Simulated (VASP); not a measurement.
# Nb2SnC (P6_3/mmc) in VASP: further runs, part 2 of 4

VASP 6.6.1. Earlier steps stand in the parts before.

### Step 3. Single point, PBEsol

This run uses another cell than the first one, of 15.55 Å³/atom, 1.031 times its volume.

File INCAR:

```
SYSTEM = Nb2SnC
  ALGO = Normal
  EDIFF = 1E-6
  ENCUT = 520
  GGA = PS
  ISIF = 2
  ISMEAR = 0
  LASPH = .TRUE.
  LCHARG = .TRUE.
  LELF = .TRUE.
  LREAL = .FALSE.
  LVHAR = .TRUE.
  LWAVE = .FALSE.
  NBANDS = 54
  NELM = 80
  PREC = Accurate
  SIGMA = 0.1
```

File KPOINTS:

```
k-points
0
G
  12 12 4
  0 0 0
```

File POSCAR:

```
Nb2SnC
1.0
    3.2321986826      0.0000000000      0.0000000000
   -1.6160993413      2.7991661692      0.0000000000
    0.0000000000      0.0000000000     13.7483330152
Nb Sn C
4 2 2
Direct
    0.3333333333      0.6666666667      0.0828040595
    0.3333333333      0.6666666667      0.4171959405
    0.6666666667      0.3333333333      0.5828040595
    0.6666666667      0.3333333333      0.9171959405
    0.3333333333      0.6666666667      0.7500000000
    0.6666666667      0.3333333333      0.2500000000
    0.0000000000      0.0000000000      0.0000000000
    0.0000000000      0.0000000000      0.5000000000
```

Potentials or basis: VASP PAW PBE potentials, release 64 (Nb_sv, Sn_d, C).

Launch:

```bash
$ cat potpaw_PBE.64/Nb_sv/POTCAR potpaw_PBE.64/Sn_d/POTCAR potpaw_PBE.64/C/POTCAR > POTCAR
$ mpirun -np 1 vasp_std > vasp.out
```

OUTCAR:

```text
SYSTEM = Nb2SnC
   EDIFF = 1E-6
   ENCUT = 520
   GGA = PS
   ISIF = 2
   ISMEAR = 0
   LASPH = .TRUE.
   LREAL = .FALSE.
   NELM = 80
   PREC = Accurate

 ion  position               nearest neighbor table
   1  0.333  0.667  0.083-   7 2.19   7 2.19   7 2.19   4 2.94   4 2.94   4 2.94   6 2.96   6 2.96
                             6 2.96
   2  0.333  0.667  0.417-   8 2.19   8 2.19   8 2.19   3 2.94   3 2.94   3 2.94   6 2.96   6 2.96
                             6 2.96
   3  0.667  0.333  0.583-   8 2.19   8 2.19   8 2.19   2 2.94   2 2.94   2 2.94   5 2.96   5 2.96
                             5 2.96
   4  0.667  0.333  0.917-   7 2.19   7 2.19   7 2.19   1 2.94   1 2.94   1 2.94   5 2.96   5 2.96
                             5 2.96
   5  0.333  0.667  0.750-   3 2.96   4 2.96   3 2.96   4 2.96   3 2.96   4 2.96
   6  0.667  0.333  0.250-   1 2.96   2 2.96   1 2.96   2 2.96   1 2.96   2 2.96
   7  0.000  0.000  0.000-   1 2.19   4 2.19   1 2.19   4 2.19   4 2.19   1 2.19
   8  0.000  0.000  0.500-   2 2.19   3 2.19   2 2.19   3 2.19   3 2.19   2 2.19

  LATTYP: Found a hexagonal cell.
 ALAT       =     3.2321986826
 C/A-ratio  =     4.2535544270

  Lattice vectors:

 A1 = (   3.2321986826,   0.0000000000,   0.0000000000)
 A2 = (  -1.6160993413,   2.7991661692,   0.0000000000)
 A3 = (   0.0000000000,   0.0000000000,  13.7483330152)

Analysis of symmetry for initial positions (statically):
=====================================================================
 Subroutine PRICEL returns:
 Original cell was already a primitive cell.

 Routine SETGRP: Setting up the symmetry group for a
 hexagonal supercell.

 Subroutine GETGRP returns: Found 24 space group operations
 (whereof 12 operations were pure point group operations)
 out of a pool of 24 trial point group operations.

The static configuration has the point symmetry D_3d.
 The point group associated with its full space group is D_6h.

Analysis of symmetry for dynamics (positions and initial velocities):
=====================================================================
 Subroutine PRICEL returns:
 Original cell was already a primitive cell.

 Routine SETGRP: Setting up the symmetry group for a
 hexagonal supercell.

 Subroutine GETGRP returns: Found 24 space group operations
 (whereof 12 operations were pure point group operations)
 out of a pool of 24 trial point group operations.

The dynamic configuration has the point symmetry D_3d.
 The point group associated with its full space group is D_6h.

 Subroutine INISYM returns: Found 24 space group operations
 (whereof 12 operations are pure point group operations),
 and found     1 'primitive' translations

----------------------------------------------------------------------------------------

                                     Primitive cell

  volume of cell :     124.3875

  direct lattice vectors                    reciprocal lattice vectors
     3.232198683  0.000000000  0.000000000     0.309386921  0.178624622  0.000000000
    -1.616099341  2.799166169  0.000000000     0.000000000  0.357249245  0.000000000
     0.000000000  0.000000000 13.748333015     0.000000000  0.000000000  0.072736091

  length of vectors
     3.232198683  3.232198683 13.748333015     0.357249245  0.357249245  0.072736091

  position of ions in fractional coordinates (direct lattice)
     0.333333333  0.666666667  0.082804059
     0.333333333  0.666666667  0.417195941
     0.666666667  0.333333333  0.582804059
     0.666666667  0.333333333  0.917195941
[... 48 lines left out ...]
  0.333333 -0.000000  0.000000      6.000000
  0.416667 -0.000000  0.000000      6.000000
[... 16 lines left out ...]
  0.250000 -0.000000  0.250000     12.000000
  0.333333 -0.000000  0.250000     12.000000
 [... further k-points ...]
   k-points           NKPTS =     57   k-points in BZ     NKDIM =     57   number of bands    NBANDS=     54
   number of dos      NEDOS =    301   number of ions     NIONS =      8
   total plane-waves  NPLWV =  62208
   dimension x,y,z NGX =    24 NGY =   24 NGZ =  108
   dimension x,y,z NGXF=    48 NGYF=   48 NGZF=  216
   ions per type =               4   2   2
   NGX,Y,Z   is equivalent  to a cutoff of  12.34, 12.34, 13.06 a.u.
   NGXF,Y,Z  is equivalent  to a cutoff of  24.69, 24.69, 26.12 a.u.
 SYSTEM =  Nb2SnC
   PREC   = accura    normal or accurate (medium, high low for compatibility)
   ISTART =      0    job   : 0-new  1-cont  2-samecut
   ICHARG =      2    charge: 1-file 2-atom 10-const
   ISPIN  =      1    spin polarized calculation?
   LNONCOLLINEAR =      F non collinear calculations
   LSORBIT =      F    spin-orbit coupling
   LASPH  =      T    aspherical Exc in radial PAW
   ENCUT  =  520.0 eV  38.22 Ry    6.18 a.u.   6.01  6.01 25.56*2*pi/ulx,y,z
   NELM   =     80;   NELMIN=  2; NELMDL= -5     # of ELM steps
   EDIFF  = 0.1E-05   stopping-criterion for ELM
   LREAL  =      F    real-space projection
   EDIFFG = 0.1E-04   stopping-criterion for IOM
   NSW    =      0    number of steps for IOM
   IBRION =     -1    ionic relax: 0-MD 1-quasi-New 2-CG
   NFREE  =      0    steps in history (QN), initial steepest desc. (CG)
   ISIF   =      2    stress and relaxation
   ISYM   =      2    0-nonsym 1-usesym 2-fastsym
   POTIM  = 0.5000    time-step for ionic-motion
   TEBEG  =    0.0;   TEEND  =   0.0 temperature during run
   PSTRESS=    0.0 pullay stress
   NELECT =      88.0000    total number of electrons
   NUPDOWN=      -1.0000    fix difference up-down
   EMIN   =  10.00;   EMAX   =-10.00  energy-range for DOS
   EFERMI =   0.00;   METHOD = LEGACY
   ISMEAR =     0;   SIGMA  =   0.10  broadening in eV -4-tet -1-fermi 0-gaus
   EFERMI_NEDOS =   21; number of points for ismear=-14 and -15
   IALGO  =     38    algorithm
   IMIX   =      4    mixing-type and parameters
     AMIX     =   0.40;   BMIX     =  1.00
     AMIX_MAG =   1.60;   BMIX_MAG =  1.00
  volume/ion in A,a.u.               =      15.55       104.93
  Fermi-wavevector in a.u.,A,eV,Ry     =   1.458736  2.756612 28.951996  2.127912
  Thomas-Fermi vector in A             =   2.575386
   LORBIT       =      0    0 simple, 1 ext, 2 COOP (PROOUT), +10 PAW based schemes
   GGA     = PS    functional components
   LHFCALC =     F    Hartree Fock is set to
   AEXX    =    0.0000 exact exchange contribution
   IVDW    =     0    specifies the selected vdW correction
   LEPSILON=     F    determine dielectric tensor
   LRPA    =     F    only Hartree local field effects (RPA)
 non-spin polarized calculation
 Gauss-broadening in eV      SIGMA  =   0.10
  energy-cutoff  :      520.00
  volume of cell :      124.39
 maximum number of plane-waves:      3396
   NGX = 13   NGY = 13   NGZ = 51

 number of electron      88.0000000 magnetization

 Free energy of the ion-electron system (eV)
  ---------------------------------------------------
  ext. energy  EPLUGINS =         0.00000000
  ---------------------------------------------------
  free energy    TOTEN  =       -75.83830564 eV

  energy without entropy =      -75.81674120  energy(sigma->0) =      -75.82752342

 E-fermi :  11.6613     XC(G=0): -12.4488

 val. band max:       11.6504991647   @ k =   0.1667   0.0833   0.0000
 cond. band min:      11.7082661557   @ k =   0.1667  -0.0000   0.5000
 fundamental gap:      0.0577669911
 Fermi energy:        11.6613208639

 k-point     1 :       0.0000    0.0000    0.0000
  band No.  band energies     occupation
      1     -43.5276      2.00000
      2     -43.5274      2.00000
      3     -43.4040      2.00000
      4     -43.4038      2.00000
      5     -20.0504      2.00000
      6     -20.0422      2.00000
[... 1357 lines left out ...]
     53      14.3730      0.00000
     54      14.4898      0.00000

 [... further k-points ...]
[... 5 lines left out ...]
  --------------------------------------------------------------------------------------
  -------------------------------------------------------------------------------------
  Total       -0.1724299     -0.1724299     -0.1557739      0.0000000      0.0000000      0.0000000
  in kB       -2.2209889     -2.2209889     -2.0064502      0.0000000      0.0000000      0.0000000
  external PRESSURE =      -2.1494760 kB  Pullay stress =       0.0000000 kB

 VOLUME and BASIS-vectors are now :
 -----------------------------------------------------------------------------
  energy-cutoff  :      520.00
  volume of cell :      124.39
      direct lattice vectors                 reciprocal lattice vectors
     3.232198683  0.000000000  0.000000000     0.309386921  0.178624622  0.000000000
    -1.616099341  2.799166169  0.000000000     0.000000000  0.357249245  0.000000000
     0.000000000  0.000000000 13.748333015     0.000000000  0.000000000  0.072736091

 POSITION                                       TOTAL-FORCE (eV/Angst)
 -----------------------------------------------------------------------------------
     -0.00000      1.86611      1.13842         0.000000      0.000000     -0.014798
     -0.00000      1.86611      5.73575        -0.000000     -0.000000      0.014798
      1.61610      0.93306      8.01258        -0.000000      0.000000     -0.014798
      1.61610      0.93306     12.60992        -0.000000      0.000000      0.014798
     -0.00000      1.86611     10.31125         0.000000      0.000000      0.000000
      1.61610      0.93306      3.43708         0.000000      0.000000      0.000000
      0.00000      0.00000      0.00000         0.000000      0.000000      0.000000
      0.00000      0.00000      6.87417         0.000000      0.000000      0.000000
 -----------------------------------------------------------------------------------
    total drift:                               -0.000000      0.000000     -0.000000

  FREE ENERGIE OF THE ION-ELECTRON SYSTEM (eV)
  ---------------------------------------------------
  free  energy   TOTEN  =       -75.8383056438 eV

  energy  without entropy=      -75.8167412006  energy(sigma->0) =      -75.82752342
```

Run time: 7 min. Hardware: 1 thread of Intel Xeon Platinum 8375C at 2.90GHz (Ice Lake), shared host; peak memory 0.44 GiB.

What came out:

* Free energy: -75.8383 eV
* Pressure: -0.2 GPa
* Largest force: 0.015 eV/Å
* Band gap on the k mesh: zero (band 44 reaches 12.59 eV, above the bottom of band 45 at 10.88 eV)

Forces in eV/Å, atoms in the order of the input:
```
Nb   0.000  0.000 -0.015
Nb   0.000  0.000  0.015
Nb   0.000  0.000 -0.015
Nb   0.000  0.000  0.015
Sn   0.000  0.000  0.000
Sn   0.000  0.000  0.000
C    0.000  0.000  0.000
C    0.000  0.000  0.000
```

Levels at points of the mesh, in eV from the Fermi level:
```
           k point  band 40  band 41  band 42  band 43  band 44  band 45  band 46  band 47  band 48  band 49
(0.00, 0.00, 0.00)    -0.86    -0.84    -0.84    -0.68    -0.46     0.55     0.55     0.80     0.80     2.03
(0.50, 0.00, 0.00)    -3.18    -2.56    -2.51     0.61     0.81     1.40     1.49     1.77     1.99     2.29
(0.00, 0.00, 0.50)    -0.85    -0.85    -0.85    -0.56    -0.56     0.67     0.67     0.67     0.67     2.05
(0.50, 0.00, 0.50)    -3.19    -2.54    -2.54     0.93     0.93     1.12     1.12     1.96     1.96     2.38
```

Caveat: the PAW data sets were made with another functional, which shifts forces and pressure a little; spin-orbit coupling is left out, which moves the levels of the heavy elements.

[end of part 2 of 4]
